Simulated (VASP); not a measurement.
# TiZn (Pm-3m) in VASP: settings compared

Aim: see how the results for TiZn move with the level of theory and the settings. Levels: PBEsol, rSCAN, PBE, TB-mBJ. Tasks: phonons, density of states, single point.

Everything below comes from runs of VASP 6.6.1. Logs are shortened: lines on timing, memory, paths and dates and some standing lists are left out, and cuts for length are marked.

**1. Starting point**

Symmetry: Pm-3m, No. 221, cubic system. The conventional cell has a = 3.124 Å, b = 3.124 Å, c = 3.124 Å, α = 90.00°, β = 90.00°, γ = 90.00°. Zn (site symmetry m-3m) has 8 Ti at 2.71 Å as nearest neighbours. Ti (site symmetry m-3m) is surrounded by 8 Zn at 2.71 Å.

The cell comes from a database or a generator and needn't be the stable form of this composition.

**2. Phonons, PBEsol (atoms moved at random, drawn with an rms of 0.15 Å)**

Input file POSCAR:

```
TiZn
1.0
    3.1237475700      0.0000000000      0.0000000000
    0.0000000000      3.1237475700      0.0000000000
    0.0000000000      0.0000000000      3.1237475700
Zn Ti
1 1
Cartesian
   -0.0977170715     -0.0652613342      0.0377098807
    1.4933700008      1.5755776656      1.6722795191
```

Input file INCAR.step1:

```
  PREC = Accurate
  ENCUT = 600
  EDIFF = 1E-8
  ISMEAR = 1
  SIGMA = 0.2
  LREAL = False
  LASPH = True
  NELM = 100
  ALGO = Normal
  ISIF = 3
  LWAVE = False
  LCHARG = False
  GGA = PS
  IBRION = 2
  NSW = 40
  EDIFFG = -0.002
```

Input file INCAR.step2:

```
  PREC = Accurate
  ENCUT = 600
  EDIFF = 1E-8
  ISMEAR = 1
  SIGMA = 0.2
  LREAL = False
  LASPH = True
  NELM = 100
  ALGO = Normal
  ISIF = 2
  LWAVE = False
  LCHARG = False
  GGA = PS
  IBRION = 6
  NFREE = 2
  POTIM = 0.015
  NSW = 1
```

Input file KPOINTS:

```
Automatic mesh
0
Gamma
  7 7 7
```

Potentials or basis: VASP PAW PBE potentials, release 64 (Zn, Ti_sv).

Launch:

```bash
$ cat potpaw_PBE.64/Zn/POTCAR potpaw_PBE.64/Ti_sv/POTCAR > POTCAR
$ cp INCAR.step1 INCAR
$ mpirun -np 1 vasp_std > vasp.out
$ cp CONTCAR POSCAR
$ cp INCAR.step2 INCAR
$ mpirun -np 1 vasp_std > vasp.out
```

OUTCAR:

```text
PREC = Accurate
   ENCUT = 600
   EDIFF = 1E-8
   ISMEAR = 1
   LREAL = False
   LASPH = True
   NELM = 100
   ISIF = 2
   GGA = PS
   IBRION = 6
   NFREE = 2
   POTIM = 0.015
   NSW = 1

 ion  position               nearest neighbor table
   1  0.973  0.992  0.024-   2 2.69   2 2.69   2 2.69   2 2.69   2 2.69   2 2.69   2 2.69   2 2.69

   2  0.473  0.492  0.524-   1 2.69   1 2.69   1 2.69   1 2.69   1 2.69   1 2.69   1 2.69   1 2.69

  LATTYP: Found a simple monoclinic cell.
 ALAT       =     3.0998552465
 B/A-ratio  =     1.0006140166
 C/A-ratio  =     1.4142792076
 COS(beta)  =    -0.7070605764

  Lattice vectors:

 A1 = (   0.0000134999,   3.0998552463,   0.0000300583)
 A2 = (  -3.1017586091,  -0.0000104300,  -0.0000096180)
 A3 = (  -0.0000015903,  -3.0998266330,   3.1001716296)

Analysis of symmetry for initial positions (statically):
=====================================================================
 Subroutine PRICEL returns:
 Original cell was already a primitive cell.

 Routine SETGRP: Setting up the symmetry group for a
 simple monoclinic supercell.

 Subroutine GETGRP returns: Found  1 space group operations
 (whereof  1 operations were pure point group operations)
 out of a pool of  4 trial point group operations.

The static configuration has the point symmetry C_1 .

Analysis of symmetry for dynamics (positions and initial velocities):
=====================================================================
 Subroutine PRICEL returns:
 Original cell was already a primitive cell.

 Routine SETGRP: Setting up the symmetry group for a
 simple monoclinic supercell.

 Subroutine GETGRP returns: Found  1 space group operations
 (whereof  1 operations were pure point group operations)
 out of a pool of  4 trial point group operations.

The dynamic configuration has the point symmetry C_1 .

 Subroutine INISYM returns: Found  1 space group operations
 (whereof  1 operations are pure point group operations),
 and found     1 'primitive' translations

----------------------------------------------------------------------------------------
[... 251 lines left out ...]

--------------------------------------- Ionic step       11  -------------------------------------------

 number of electron      23.9999996 magnetization

------------------------ aborting loop because EDIFF is reached ----------------------------------------
[... 67 lines left out ...]
--------------------------------------- Ionic step       13  -------------------------------------------

 number of electron      23.9999995 magnetization

 Free energy of the ion-electron system (eV)
  ---------------------------------------------------
  ext. energy  EPLUGINS =         0.00000000
  ---------------------------------------------------
  free energy    TOTEN  =       -10.34874347 eV

  energy without entropy =      -10.35955149  energy(sigma->0) =      -10.35234614

 E-fermi :   6.3297     XC(G=0): -12.1366

 val. band max:        6.1519126516   @ k =   0.4286   0.1429   0.1429
 cond. band min:       6.5036326683   @ k =   0.1429   0.4286   0.1429
 fundamental gap:      0.3517200167
 Fermi energy:         6.3296513797

 k-point     1 :       0.0000    0.0000    0.0000
  band No.  band energies     occupation
      1     -50.3780      2.00000
      2     -26.6381      2.00000
      3     -26.6372      2.00000
      4     -26.6369      2.00000
      5      -2.3316      2.00000
      6      -1.1559      2.00000
[... 433 lines left out ...]
      3     -26.8114      2.00000
      4     -26.6019      2.00000
      5      -1.1657      2.00000
      6      -1.0563      2.00000
[... 8 lines left out ...]
     15       7.8455     -0.00000
     16       9.3844     -0.00000

 [... further k-points ...]

------------------------ aborting loop because EDIFF is reached ----------------------------------------

  FORCE on cell =-STRESS in cart. coord.  units (eV):
  Direction    XX          YY          ZZ          XY          YZ          ZX
  --------------------------------------------------------------------------------------
  -------------------------------------------------------------------------------------
  Total       -0.0014904      0.0046347      0.0020817     -0.0001674     -0.0003963     -0.0001469
  in kB       -0.0801053      0.2491085      0.1118881     -0.0089961     -0.0213007     -0.0078958
  external PRESSURE =       0.0936304 kB  Pullay stress =       0.0000000 kB
[... 17 lines left out ...]
  FREE ENERGIE OF THE ION-ELECTRON SYSTEM (eV)
  ---------------------------------------------------
  free  energy   TOTEN  =       -10.3487434668 eV

  energy  without entropy=      -10.3595514886  energy(sigma->0) =      -10.35234614

 INTERNAL STRAIN TENSORS FROM DISPLACED ATOMS
 ============================================

 INTERNAL STRAIN TENSOR FOR ION    1 for displacements in x,y,z  (eV/Angst):
          X           Y           Z          XY          YZ          ZX
  --------------------------------------------------------------------------------
  x    -0.00846    -0.00649    -0.00669     0.00052     0.00007     0.00033
  y    -0.01096    -0.01655    -0.01175     0.00000     0.00074     0.00008
  z    -0.01147    -0.01110     0.00659    -0.00004     0.00004     0.00015

 INTERNAL STRAIN TENSOR FOR ION    2 for displacements in x,y,z  (eV/Angst):
          X           Y           Z          XY          YZ          ZX
  --------------------------------------------------------------------------------
  x    -0.00314    -0.00111    -0.00107    -0.00107     0.00003     0.00071
  y    -0.02226    -0.02513    -0.02200    -0.00063     0.00032     0.00003
  z    -0.02050    -0.02050    -0.02111     0.00003    -0.00095    -0.00025

 Eigenvectors and eigenvalues of the dynamical matrix
 ----------------------------------------------------

   1 f  =    7.006261 THz    44.021639 2PiTHz  233.703727 cm-1    28.975556 meV
             X         Y         Z           dx          dy          dz
      3.019255  3.074308  0.073555    -0.025479   -0.172020   -0.626439
      1.468359  1.524343  1.623604     0.029742    0.201065    0.732136
[... 21 lines left out ...]
   6 f/i=    0.005238 THz     0.032909 2PiTHz    0.174709 cm-1     0.021661 meV
             X         Y         Z           dx          dy          dz
      3.019255  3.074308  0.073555     0.754525   -0.089416   -0.026964
      1.468359  1.524343  1.623604     0.644668   -0.076437   -0.023019

 ELASTIC MODULI CONTR FROM IONIC RELAXATION (kBar)
 Direction    XX          YY          ZZ          XY          YZ          ZX
 --------------------------------------------------------------------------------
 XX          -0.0006     -0.0005     -0.0010      0.0000     -0.0000     -0.0000
 YY          -0.0005     -0.0005     -0.0009      0.0000     -0.0000     -0.0000
 ZZ          -0.0010     -0.0009     -0.0022      0.0000     -0.0001     -0.0000
 XY           0.0000      0.0000      0.0000     -0.0000     -0.0000      0.0000
 YZ          -0.0000     -0.0000     -0.0001     -0.0000     -0.0000     -0.0000
 ZX          -0.0000     -0.0000     -0.0000      0.0000     -0.0000     -0.0000
 --------------------------------------------------------------------------------
```

OUTCAR.step1:

```text
PREC = Accurate
   ENCUT = 600
   EDIFF = 1E-8
   ISMEAR = 1
   LREAL = False
   LASPH = True
   NELM = 100
[... 966 lines left out ...]
  -------------------------------------------------------------------------------------
  Total       -0.0037412      0.0022721      0.0009898     -0.0001683     -0.0004132     -0.0001519
  in kB       -0.2010863      0.1221244      0.0532010     -0.0090435     -0.0222095     -0.0081627
  external PRESSURE =      -0.0085869 kB  Pullay stress =       0.0000000 kB
[... 17 lines left out ...]
  FREE ENERGIE OF THE ION-ELECTRON SYSTEM (eV)
  ---------------------------------------------------
  free  energy   TOTEN  =       -10.3497291982 eV

  energy  without entropy=      -10.3605352435  energy(sigma->0) =      -10.35333121

 reached required accuracy - stopping structural energy minimisation
```

Run time: 16 min. Hardware: 1 thread of Intel Xeon Platinum 8488C (Sapphire Rapids), shared host; peak memory 0.31 GiB.

Results:

| Property | Result |
| --- | --- |
| Relaxed volume | 14.90 Å³/atom |
| Relaxed cell | a = 3.102 Å, b = 3.100 Å, c = 3.100 Å, α = 90.00°, β = 90.00°, γ = 90.00° |
| Space group after relaxing (to 0.05 Å) | Pm-3m (No. 221) |
| Highest phonon frequency at Γ, LO-TO splitting left out | 234 cm⁻¹ |

Step by step:
| step | energy change (eV) | largest force (eV/Å) | pressure (GPa) | volume (Å³) |
| --- | --- | --- | --- | --- |
| 1 | 0.0000 | 0.5813 | -2.21 | 30.48 |
| 2 | -0.0284 | 0.3087 | 1.21 | 29.56 |
| 3 | -0.0297 | 0.2290 | 2.25 | 29.32 |
| 4 | -0.0376 | 0.0371 | -0.28 | 29.87 |
| 5 | -0.0378 | 0.0049 | 0.02 | 29.80 |
| 6 | -0.0378 | 0.0005 | 0.01 | 29.81 |
| 7 | -0.0378 | 0.0006 | 0.00 | 29.81 |
| 8 | -0.0378 | 0.0007 | 0.00 | 29.81 |
| 9 | -0.0378 | 0.0003 | 0.00 | 29.81 |

Final structure:
```
CELL_PARAMETERS angstrom
3.10176 0.00001 0.00001
0.00001 3.09986 0.00003
0.00001 0.00003 3.10020
ATOMIC_POSITIONS crystal
Zn 0.97340 0.99176 0.02371
Ti 0.47339 0.49174 0.52370
```

Phonon frequencies in cm⁻¹ (negative: imaginary):
```
              q point        frequencies
(0.000, 0.000, 0.000)  0 0 0 234 234 234
```

Caveat: the PAW data sets were made with another functional, which shifts forces and pressure a little.

(Continued in part 2 of 2.)
